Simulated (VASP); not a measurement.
# GaMo3 (Pm-3n) in VASP: relaxation of cell and atoms with r2SCAN

Aim: the relaxation of cell and atoms of GaMo3 with r2SCAN.

All numbers are computed with VASP 6.6.1; they aren't measurements. Logs are shortened: lines on timing, memory, paths and dates and some standing lists are left out, and cuts for length are marked.

### Step 1. The cell of the first run

It takes space group Pm-3n (No. 223, cubic). The conventional cell has a = 4.945 Å, b = 4.945 Å, c = 4.945 Å, α = 90.00°, β = 90.00°, γ = 90.00°. Within 3.6 Å of Ga (site symmetry m-3) lie 12 Mo at 2.76 Å. Within 3.3 Å of Mo (site symmetry -4m2) lie 10 Mo at 2.47 to 3.03 Å and 4 Ga at 2.76 Å.

### Step 2. Relaxation of cell and atoms, r2SCAN

File POSCAR:

```
GaMo3
1.0
    4.9448300000      0.0000000000      0.0000000000
    0.0000000000      4.9448300000      0.0000000000
    0.0000000000      0.0000000000      4.9448300000
Ga Mo
2 6
Direct
    0.0000000000      0.0000000000      0.0000000000
    0.5000000000      0.5000000000      0.5000000000
    0.2500000000      0.0000000000      0.5000000000
    0.5000000000      0.7500000000      0.0000000000
    0.7500000000      0.0000000000      0.5000000000
    0.5000000000      0.2500000000      0.0000000000
    0.0000000000      0.5000000000      0.7500000000
    0.0000000000      0.5000000000      0.2500000000
```

File INCAR.step1:

```
PREC = Accurate
ENCUT = 600
ISMEAR = -1
SIGMA = 0.1
LREAL = False
LASPH = True
NELM = 60
GGA = PE
ALGO = Normal
EDIFF = 1E-4
LWAVE = True
LCHARG = False
KPAR = 4
```

File INCAR.step2:

```
PREC = Accurate
ENCUT = 600
EDIFF = 1E-7
ISMEAR = -1
SIGMA = 0.1
LREAL = False
LASPH = True
NELM = 60
ALGO = Normal
ISIF = 3
LWAVE = False
LCHARG = False
METAGGA = R2SCAN
LMIXTAU = True
IBRION = 2
NSW = 80
EDIFFG = -0.01
ISTART = 1
KPAR = 4
```

File KPOINTS:

```
regular mesh
0
Gamma
  7 7 7
```

Potentials or basis: VASP PAW PBE potentials, release 64 (Ga_d, Mo_sv).

Command:

```
cat potpaw_PBE.64/Ga_d/POTCAR potpaw_PBE.64/Mo_sv/POTCAR > POTCAR
cp INCAR.step1 INCAR
mpirun -np 4 vasp_std > vasp.out
cp INCAR.step2 INCAR
mpirun -np 4 vasp_std > vasp.out
```

OUTCAR:

```text
PREC = Accurate
   ENCUT = 600
   EDIFF = 1E-7
   ISMEAR = -1
   LREAL = False
   LASPH = True
   NELM = 60
   ISIF = 3
   METAGGA = R2SCAN
   IBRION = 2
   NSW = 80
   EDIFFG = -0.01
   ISTART = 1

 ion  position               nearest neighbor table
   1  0.000  0.000  0.000-   3 2.76   4 2.76   5 2.76   6 2.76   7 2.76   8 2.76   3 2.76   5 2.76
                             7 2.76   8 2.76   4 2.76   6 2.76
   2  0.500  0.500  0.500-   3 2.76   4 2.76   5 2.76   6 2.76   7 2.76   8 2.76   4 2.76   6 2.76
                             3 2.76   5 2.76   7 2.76   8 2.76
   3  0.250  0.000  0.500-   5 2.47   5 2.47   1 2.76   1 2.76   2 2.76   2 2.76   8 3.03   4 3.03
                             4 3.03   6 3.03   6 3.03   7 3.03   8 3.03   7 3.03
   4  0.500  0.750  0.000-   6 2.47   6 2.47   1 2.76   2 2.76   2 2.76   1 2.76   8 3.03   5 3.03
                             3 3.03   5 3.03   3 3.03   7 3.03   7 3.03   8 3.03
   5  0.750  0.000  0.500-   3 2.47   3 2.47   1 2.76   1 2.76   2 2.76   2 2.76   8 3.03   4 3.03
                             4 3.03   6 3.03   6 3.03   7 3.03   8 3.03   7 3.03
   6  0.500  0.250  0.000-   4 2.47   4 2.47   1 2.76   2 2.76   2 2.76   1 2.76   8 3.03   3 3.03
                             3 3.03   5 3.03   5 3.03   7 3.03   7 3.03   8 3.03
   7  0.000  0.500  0.750-   8 2.47   8 2.47   1 2.76   2 2.76   1 2.76   2 2.76   3 3.03   4 3.03
                             5 3.03   3 3.03   5 3.03   6 3.03   4 3.03   6 3.03
   8  0.000  0.500  0.250-   7 2.47   7 2.47   1 2.76   2 2.76   1 2.76   2 2.76   3 3.03   4 3.03
                             5 3.03   3 3.03   5 3.03   6 3.03   4 3.03   6 3.03

  LATTYP: Found a simple cubic cell.
 ALAT       =     4.9448300000

  Lattice vectors:

 A1 = (   4.9448300000,   0.0000000000,   0.0000000000)
 A2 = (   0.0000000000,   4.9448300000,   0.0000000000)
 A3 = (   0.0000000000,   0.0000000000,   4.9448300000)

Analysis of symmetry for initial positions (statically):
=====================================================================
 Subroutine PRICEL returns:
 Original cell was already a primitive cell.

 Routine SETGRP: Setting up the symmetry group for a
 simple cubic supercell.

 Subroutine GETGRP returns: Found 48 space group operations
 (whereof 24 operations were pure point group operations)
 out of a pool of 48 trial point group operations.

The static configuration has the point symmetry T_h .
 The point group associated with its full space group is O_h .

Analysis of symmetry for dynamics (positions and initial velocities):
=====================================================================
 Subroutine PRICEL returns:
 Original cell was already a primitive cell.

 Routine SETGRP: Setting up the symmetry group for a
 simple cubic supercell.

 Subroutine GETGRP returns: Found 48 space group operations
 (whereof 24 operations were pure point group operations)
 out of a pool of 48 trial point group operations.

The dynamic configuration has the point symmetry T_h .
 The point group associated with its full space group is O_h .

 Subroutine INISYM returns: Found 48 space group operations
 (whereof 24 operations are pure point group operations),
 and found     1 'primitive' translations

----------------------------------------------------------------------------------------

                                     Primitive cell

  volume of cell :     120.9077

  direct lattice vectors                    reciprocal lattice vectors
     4.944830000  0.000000000  0.000000000     0.202231422  0.000000000  0.000000000
     0.000000000  4.944830000  0.000000000     0.000000000  0.202231422  0.000000000
     0.000000000  0.000000000  4.944830000     0.000000000  0.000000000  0.202231422

  length of vectors
     4.944830000  4.944830000  4.944830000     0.202231422  0.202231422  0.202231422

  position of ions in fractional coordinates (direct lattice)
     0.000000000  0.000000000  0.000000000
     0.500000000  0.500000000  0.500000000
     0.250000000  0.000000000  0.500000000
     0.500000000  0.750000000  0.000000000
     0.750000000  0.000000000  0.500000000
     0.500000000  0.250000000  0.000000000
     0.000000000  0.500000000  0.750000000
     0.000000000  0.500000000  0.250000000

  ion indices of the primitive-cell ions
   primitive index   ion index
                 1           1
                 2           2
                 3           3
                 4           4
                 5           5
                 6           6
                 7           7
                 8           8

----------------------------------------------------------------------------------------

 KPOINTS: regular mesh

Automatic generation of k-mesh.
 Grid dimensions read from file:
 generate k-points for:    7    7    7

 Generating k-lattice:

  Cartesian coordinates                     Fractional coordinates (reciprocal lattice)
     0.028890203  0.000000000  0.000000000     0.142857143  0.000000000  0.000000000
     0.000000000  0.028890203  0.000000000     0.000000000  0.142857143  0.000000000
     0.000000000  0.000000000  0.028890203     0.000000000  0.000000000  0.142857143

  Length of vectors
     0.028890203  0.028890203  0.028890203

  Shift w.r.t. Gamma in fractional coordinates (k-lattice)
     0.000000000  0.000000000  0.000000000

 Subroutine IBZKPT returns following result:
 ===========================================

 Found     20 irreducible k-points:

 Following reciprocal coordinates:
            Coordinates               Weight
  0.000000  0.000000  0.000000      1.000000
  0.142857  0.000000  0.000000      6.000000
  0.285714  0.000000  0.000000      6.000000
  0.428571  0.000000  0.000000      6.000000
  0.142857  0.142857  0.000000     12.000000
  0.285714  0.142857  0.000000     24.000000
[... 12 lines left out ...]
  0.428571  0.428571  0.285714     24.000000
  0.428571  0.428571  0.428571      8.000000
   k-points           NKPTS =     20   k-points in BZ     NKDIM =     20   number of bands    NBANDS=     66
   number of dos      NEDOS =    301   number of ions     NIONS =      8
   total plane-waves  NPLWV =  64000
   dimension x,y,z NGX =    40 NGY =   40 NGZ =   40
   dimension x,y,z NGXF=    80 NGYF=   80 NGZF=   80
   ions per type =               2   6
   NGX,Y,Z   is equivalent  to a cutoff of  13.45, 13.45, 13.45 a.u.
   NGXF,Y,Z  is equivalent  to a cutoff of  26.90, 26.90, 26.90 a.u.
 SYSTEM =  unknown system
   PREC   = accura    normal or accurate (medium, high low for compatibility)
   ISTART =      1    job   : 0-new  1-cont  2-samecut
   ICHARG =      0    charge: 1-file 2-atom 10-const
   ISPIN  =      1    spin polarized calculation?
   LNONCOLLINEAR =      F non collinear calculations
   LSORBIT =      F    spin-orbit coupling
   LASPH  =      T    aspherical Exc in radial PAW
   ENCUT  =  600.0 eV  44.10 Ry    6.64 a.u.   9.88  9.88  9.88*2*pi/ulx,y,z
   NELM   =     60;   NELMIN=  2; NELMDL=  0     # of ELM steps
   EDIFF  = 0.1E-06   stopping-criterion for ELM
   LREAL  =      F    real-space projection
   EDIFFG = -.1E-01   stopping-criterion for IOM
   NSW    =     80    number of steps for IOM
   IBRION =      2    ionic relax: 0-MD 1-quasi-New 2-CG
   NFREE  =      1    steps in history (QN), initial steepest desc. (CG)
   ISIF   =      3    stress and relaxation
   ISYM   =      2    0-nonsym 1-usesym 2-fastsym
   POTIM  = 0.5000    time-step for ionic-motion
   TEBEG  =    0.0;   TEEND  =   0.0 temperature during run
   PSTRESS=    0.0 pullay stress
   NELECT =     110.0000    total number of electrons
   NUPDOWN=      -1.0000    fix difference up-down
   EMIN   =  10.00;   EMAX   =-10.00  energy-range for DOS
   EFERMI =   0.00;   METHOD = LEGACY
   ISMEAR =    -1;   SIGMA  =   0.10  broadening in eV -4-tet -1-fermi 0-gaus
   EFERMI_NEDOS =   21; number of points for ismear=-14 and -15
   IALGO  =     38    algorithm
   IMIX   =      4    mixing-type and parameters
     AMIX     =   0.40;   BMIX     =  1.00
     AMIX_MAG =   1.60;   BMIX_MAG =  1.00
  volume/ion in A,a.u.               =      15.11       101.99
  Fermi-wavevector in a.u.,A,eV,Ry     =   1.586309  2.997689 34.237362  2.516375
  Thomas-Fermi vector in A             =   2.685640
   LORBIT       =      0    0 simple, 1 ext, 2 COOP (PROOUT), +10 PAW based schemes
   METAGGA = R2SCAN    functional components
   LHFCALC =     F    Hartree Fock is set to
   AEXX    =    0.0000 exact exchange contribution
   IVDW    =     0    specifies the selected vdW correction
   LEPSILON=     F    determine dielectric tensor
   LRPA    =     F    only Hartree local field effects (RPA)
 conjugate gradient relaxation of ions
 non-spin polarized calculation
  energy-cutoff  :      600.00
  volume of cell :      120.91
 maximum number of plane-waves:      4052
 NGX is ok and might be reduce to    40
   NGX = 19   NGY = 19   NGZ = 19

 number of electron     109.9999962 magnetization

 Free energy of the ion-electron system (eV)
  ---------------------------------------------------
  ext. energy  EPLUGINS =         0.00000000
  ---------------------------------------------------
  free energy    TOTEN  =      -180.90437756 eV

  energy without entropy =     -180.79137240  energy(sigma->0) =     -180.84787498

 E-fermi :  11.4697     XC(G=0): -14.5235

 val. band max:       11.4435275321   @ k =   0.4286   0.2857   0.0000
 cond. band min:      11.4993926263   @ k =   0.4286   0.4286   0.0000
 fundamental gap:      0.0558650943
 Fermi energy:        11.4697225403

 k-point     1 :       0.0000    0.0000    0.0000
  band No.  band energies     occupation
      1     -51.5723      2.00000
      2     -51.4609      2.00000
      3     -51.4609      2.00000
      4     -51.1390      2.00000
      5     -51.1390      2.00000
      6     -51.1390      2.00000
[... 58 lines left out ...]
     65      14.5774      0.00000
     66      15.1929      0.00000

 k-point     2 :       0.1429    0.0000    0.0000
  band No.  band energies     occupation
      1     -51.5633      2.00000
      2     -51.4651      2.00000
      3     -51.4490      2.00000
      4     -51.1570      2.00000
      5     -51.1390      2.00000
      6     -51.1390      2.00000
[... 1300 lines left out ...]
     65      13.5860      0.00000
     66      14.0537      0.00000

------------------------ aborting loop because EDIFF is reached ----------------------------------------

  FORCE on cell =-STRESS in cart. coord.  units (eV):
  Direction    XX          YY          ZZ          XY          YZ          ZX
  --------------------------------------------------------------------------------------
  -------------------------------------------------------------------------------------
  Total       -0.0434971     -0.0434971     -0.0434971      0.0000000      0.0000000      0.0000000
  in kB       -0.5763906     -0.5763906     -0.5763906      0.0000000      0.0000000      0.0000000
  external PRESSURE =      -0.5763906 kB  Pullay stress =       0.0000000 kB

 VOLUME and BASIS-vectors are now :
 -----------------------------------------------------------------------------
  energy-cutoff  :      600.00
  volume of cell :      120.91
      direct lattice vectors                 reciprocal lattice vectors
     4.944830000  0.000000000  0.000000000     0.202231422  0.000000000  0.000000000
     0.000000000  4.944830000  0.000000000     0.000000000  0.202231422  0.000000000
     0.000000000  0.000000000  4.944830000     0.000000000  0.000000000  0.202231422

 POSITION                                       TOTAL-FORCE (eV/Angst)
 -----------------------------------------------------------------------------------
      0.00000      0.00000      0.00000        -0.000000     -0.000000     -0.000000
      2.47241      2.47241      2.47241        -0.000000     -0.000000     -0.000000
      1.23621      0.00000      2.47241         0.000000      0.000000      0.000000
      2.47241      3.70862      0.00000         0.000000     -0.000000      0.000000
      3.70862      0.00000      2.47241        -0.000000      0.000000     -0.000000
      2.47241      1.23621      0.00000        -0.000000      0.000000     -0.000000
      0.00000      2.47241      3.70862         0.000000     -0.000000     -0.000000
      0.00000      2.47241      1.23621        -0.000000      0.000000      0.000000
 -----------------------------------------------------------------------------------
    total drift:                               -0.000000     -0.000000      0.000000

  FREE ENERGIE OF THE ION-ELECTRON SYSTEM (eV)
  ---------------------------------------------------
  free  energy   TOTEN  =      -180.9043775555 eV

  energy  without entropy=     -180.7913724014  energy(sigma->0) =     -180.84787498

 reached required accuracy - stopping structural energy minimisation
```

Run time: 1.9 min. Hardware: 4 MPI ranks of Intel Xeon Platinum 8488C (Sapphire Rapids), shared host; peak memory 0.35 GiB.

What came out:

```
Free energy             : -180.9044 eV
Pressure after relaxing : -0.1 GPa
Band gap on the k mesh  : zero (bands 55 and 56 overlap by 2.31 eV)
```

Final structure:
```
Ga Mo
1.0
     4.94483    0.00000    0.00000
     0.00000    4.94483    0.00000
     0.00000    0.00000    4.94483
Ga Mo
2 6
Direct
  0.00000 0.00000 0.00000
  0.50000 0.50000 0.50000
  0.25000 0.00000 0.50000
  0.50000 0.75000 0.00000
  0.75000 0.00000 0.50000
  0.50000 0.25000 0.00000
  0.00000 0.50000 0.75000
  0.00000 0.50000 0.25000
```

Caveat: the relaxation stopped at its first step, so nothing moved; the PAW data sets were made with another functional, which shifts forces and pressure a little.
